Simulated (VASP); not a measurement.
# A single sheet of CrBr2 in VASP, part 2 of 2

Aim: model a single sheet of CrBr2 by a slab and find how far its highest filled level lies below the vacuum.

VASP 6.6.1; PBEsol, spin-polarised from a ferromagnetic start (one magnetic atom a cell); plane waves and PAW (Br, Cr).

Still holding for the runs below: The cell holds one magnetic atom, so no antiferromagnetic order fits into it.

So far. Step 2 (Relaxing the slab): The run ended after 9 ionic steps, 0.025 eV below its first step, once the forces on the free atoms met EDIFFG = -0.03. Step 3 (Potential and states of the slab): The vacuum level lies 4.97 eV above the highest filled level at the upper face; both faces agree, as the slab has next to no dipole.

### 4. Tunnelling image, filled states within 1 eV

A partial density over this window, at constant height above the top atom, is the Tersoff-Hamann picture of a tunnelling image.

File INCAR:

```
SYSTEM = CrBr2
PREC = Normal
ENCUT = 300
EDIFF = 1E-05
NELM = 120
ISMEAR = 0
SIGMA = 0.05
LREAL = .FALSE.
ALGO = Fast
GGA = PS
NBANDS = 24
ISPIN = 2
MAGMOM = 0 0 3
LMAXMIX = 4
LWAVE = .FALSE.
LCHARG = .FALSE.
ISTART = 1
LPARD = .TRUE.
NBMOD = -2
EINT = -3.578 -2.558
LSEPB = .FALSE.
LSEPK = .FALSE.
```

File POSCAR:

```
CrBr2
1.0
    4.1683699850      0.0000000000      0.0000000000
    2.5597016450      3.2898686630      0.0000000000
    0.0000000000      0.0000000000     18.0160793074
Br Cr
2 1
Direct
    0.5274906002      0.5274906002      0.5799915138
    0.2784075988      0.2784075988      0.4200084862
    0.9029490990      0.9029490990      0.5000000000
```

File KPOINTS:

```
Automatic mesh
0
Gamma
7 7 1
0 0 0
```

Potentials, in the order of the species: Br and Cr (PBE family, release 64).

The WAVECAR or CHGCAR of an earlier step is read.

Started as:

```console
$ mpirun -np 2 vasp_std
```

The job ended after 4.4 s (2 MPI ranks of AMD EPYC 7R43, shared host; 7.2 s of CPU time).

Local density of states in the window along a and b. Constant height, 2.5 Å above the top atom.

Ten even steps from '_' (0.22 × 1e-4 e/Å³) to '@' (1.96 × 1e-4 e/Å³), each cell a mean:
```
............________________________________________....................
......................____________________________________________......
..........::::::............________________________________________....
....::::::::::::::::::::::......____________________________________....
....::::::----------------::::::......________________________________..
....::::----================----::::......____________________________..
....::::--====++++++++++++++++====--::::......________________________..
....::::--====++++****####******++====--::::....________________________
....::::----==++****####%%%%%%####**++++==--::::....____________________
__....::::--==++++**##%%%%%%@@%%%%%%##**++==----::....__________________
__......::----==++**####%%@@@@@@@@@@%%####**++==--::....________________
____......::----==++**##%%%%@@@@@@@@@@@@%%##**++==--::::....____________
______......::----==++**##%%%%@@@@@@@@@@%%%%##**++==--::::....__________
__________....::::--==++****##%%%%@@@@@@@@%%####**++==--::::....________
____________....::::--====++****##%%%%%%%%%%####**++====--::::....______
______________......::::--====++****##########****++++==--::::....______
__________________....::::----====++++**********++++++==----::::....____
______________________....::::::----====++++++++++======----::::......__
________________________......::::::------==========------::::::......__
______________________________......::::::::------------::::::::......__
__________________________________..........::::::::::::::::............
..______________________________________................................
```
Columns: along a (fractional) from 0 to 0.972; rows upwards: along b (fractional) from 0 to 0.972.

Partial charge density in the ca plane at fractional y = 0.278, with atoms of Br within 0.2 Å of it. It is the smooth field of the valence electrons, not physical close to the nuclei.

Values in units of 1e-2 Å⁻³, 6 rows by 16 columns, each cell a mean:
```
0.0 0.0 0.0 0.0 0.0 0.0 0.3 1.1 0.8 0.3 0.1 0.0 0.0 0.0 0.0 0.0
0.0 0.0 0.0 0.0 0.0 0.1 0.3 1.9 1.1 0.8 0.4 0.0 0.0 0.0 0.0 0.0
0.0 0.0 0.0 0.0 0.0 0.3 1.5 0.7 0.4 1.8 0.6 0.0 0.0 0.0 0.0 0.0
0.0 0.0 0.0 0.0 0.0 0.7 3.2 0.5 0.3 0.7 0.3 0.0 0.0 0.0 0.0 0.0
0.0 0.0 0.0 0.0 0.0 0.4 0.9 2.4 0.1 0.1 0.1 0.0 0.0 0.0 0.0 0.0
0.0 0.0 0.0 0.0 0.0 0.1 1.8 1.8 0.2 0.1 0.0 0.0 0.0 0.0 0.0 0.0
```
Columns run along c (18.0 Å), rows up along a (4.2 Å). Atoms in or near the plane, at fractional coordinates: Br at (0.42, 0.28).

Shared out to the nearest atoms, the partial charge density (by size) has 84 % on Cr; its largest share on one atom is 84 % (Cr3), so it takes 1 of the 3 atoms to pass 80 %.

Between its 5th and 95th percentile the partial density varies by a factor of 6.7, which sets the contrast of the image.

### 5. Tunnelling image, empty states within 1 eV

Edit INCAR of step 4 so:

```diff
@@ -19,3 +19,3 @@
 NBMOD = -2
-EINT = -3.578 -2.558
+EINT = -2.097 -1.077
 LSEPB = .FALSE.
```

POSCAR is that of step 4.

KPOINTS is that of step 4.

The run starts from files that an earlier step left in the folder.

Started as:

```console
$ mpirun -np 2 vasp_std
```

It took 4.6 s on 2 MPI ranks.

Local density of states in the window along a and b. Constant height, 2.5 Å above the top atom.

Ten even steps from '_' (0.34 × 1e-4 e/Å³) to '@' (2.53 × 1e-4 e/Å³), each cell a mean:
```
::--------==================------::::::........____________........::::
::::------======++++++++++++++======----::::........____________........
..::::------====++++**********++++++====----::::........__________......
....::::----====++++******######******++++====--::::........__________..
......::::----====++****################**++++==----::::......__________
____......::::--==++++**####%%%%%%%%%%%%####**++++==----::::......______
______......::::--====++**##%%%%@@@@@@@@@@%%%%##**++++==--::::......____
__________....::::--====++**##%%%%@@@@@@@@@@@@%%##****++==----::......__
______________....::::--==++**##%%%%@@@@@@@@@@@@%%%%##**++====--::::....
..______________......::--====++**##%%@@@@@@@@@@@@%%%%##**++++==--::::..
....________________....::::--==++**##%%%%@@@@@@@@@@%%%%##**++++==--::::
::....__________________....::----==++**##%%%%@@@@@@%%%%####**++====--::
::::....____________________..::::--==++****##%%%%%%%%%%%%##****++====--
--::::....____________________....::::--==++****##############**++++==--
----::::....______________________....::----==++++****######******++====
==--::::......______________________....::::--====++++**********++++++==
==----::::::......______________________....::::----====++++++++++++====
==------::::::........____________________......::::----================
==--------::::::::........____________________......::::------==========
--------------::::::::........__________________........::::::----------
----------------------::::::........________________........::::::::----
----------==========--------::::::........______________........::::::::
```
Columns: along a (fractional) from 0 to 0.972; rows upwards: along b (fractional) from 0 to 0.972.

Partial charge density in the ca plane at fractional y = 0.278, with atoms of Br within 0.2 Å of it. It is the smooth field of the valence electrons, not physical close to the nuclei.

Values in units of 1e-2 Å⁻³, 6 rows by 16 columns, each cell a mean:
```
0.0 0.0 0.0 0.0 0.0 0.1 0.2 0.1 0.2 1.2 0.4 0.0 0.0 0.0 0.0 0.0
0.0 0.0 0.0 0.0 0.0 0.0 0.1 0.1 0.4 2.1 0.5 0.0 0.0 0.0 0.0 0.0
0.0 0.0 0.0 0.0 0.0 0.0 0.5 0.4 0.4 1.0 0.1 0.0 0.0 0.0 0.0 0.0
0.0 0.0 0.0 0.0 0.0 0.2 1.2 2.5 0.2 0.2 0.0 0.0 0.0 0.0 0.0 0.0
0.0 0.0 0.0 0.0 0.0 0.6 0.8 2.0 0.1 0.1 0.0 0.0 0.0 0.0 0.0 0.0
0.0 0.0 0.0 0.0 0.0 0.4 1.4 0.4 0.1 0.3 0.1 0.0 0.0 0.0 0.0 0.0
```
Columns run along c (18.0 Å), rows up along a (4.2 Å). Atoms in or near the plane, at fractional coordinates: Br at (0.42, 0.28).

Shared out to the nearest atoms, the partial charge density (by size) has 67 % on Cr; its largest share on one atom is 67 % (Cr3), and it takes 2 of the 3 atoms to pass 80 %.

Between its 5th and 95th percentile the partial density varies by a factor of 5.4, which sets the contrast of the image.

### 6. Derived quantities

This step: slab, PBEsol; plane waves and PAW (VASP 6.6.1).

No new run; the numbers come from the runs before.

This step gave:

```
ionisation potential at the upper face : 4.966 eV
```

### 7. Slab, other settings

This step: PBEsol, spin-polarised from a ferromagnetic start (one magnetic atom a cell); plane waves and PAW (Br, Cr) (VASP 6.6.1).

The run is repeated with some settings moved, to see what they change.

File INCAR:

```
SYSTEM = CrBr2
PREC = Normal
ENCUT = 300
EDIFF = 1E-06
NELM = 120
ISMEAR = 0
SIGMA = 0.05
LREAL = .FALSE.
ALGO = Fast
GGA = PS
NBANDS = 17
ISPIN = 2
MAGMOM = 0 0 3
LMAXMIX = 4
LORBIT = 11
LWAVE = .FALSE.
LCHARG = .FALSE.
KPAR = 2
IDIPOL = 3
LDIPOL = .TRUE.
DIPOL = 0.5 0.5 0.5
LVHAR = .TRUE.
LVACPOTAV = .TRUE.
```

POSCAR is that of step 5.

File KPOINTS:

```
Automatic mesh
0
Gamma
2 2 1
0 0 0
```

Started as:

```console
$ mpirun -np 2 vasp_std
```

Elapsed: 24 s, on 2 MPI ranks; peak memory 0.29 GiB; 45 s of CPU time.

Settings moved on purpose: k = [2, 2, 1]. The run ended without an error; the comparison shows what it cost.

Against the run that it repeats, NBANDS also differs.

The two runs compared:

```
                    quantity  this run  the run it repeats  difference
energy at zero smearing (eV)   -15.211             -15.489       0.278
    free energy (TOTEN) (eV)   -15.211             -15.489       0.278
           Fermi energy (eV)   -2.2441             -2.3788       0.135
           electronic cycles        28                  27           1
```

The two runs differ clearly in the free energy (TOTEN): -15.2 eV against -15.5 eV.

The total energy moves by 92.7 meV an atom.

### 8. Outcome

```yaml
ionisation_potential_of_the_clean_slab: 4.97 eV
```

The ionisation potential is 4.97 eV at both faces. The atom that ends on top (Br) moved inwards by 0.07 Å, counted from the mean of all atoms. The largest moment is 3.74 μB. Semilocal band edges put the ionisation potential too low and the gap too small. The cell in the plane was kept as given and was not relaxed here. The slab has a gap, so the level below the vacuum is counted from the highest filled level.

[Lines on the potential files, build, host, timing and source positions are cut from VASP's logs without a mark.]

[Logs are printed without paths, hosts, clocks, repeated set-up lines and the standing remarks that a program may print on its own settings, such as how far it seeks lower states.]

[Hosts, paths, dates, database ids (printed as entryN), source tags and the programs' standing remarks are cut or masked in the printed files.]

[Runs that stopped without an error message from VASP are left out.]

[In band tables of VASP the shares of atoms and orbitals are scaled to a sum of 1 inside the atoms' spheres.]
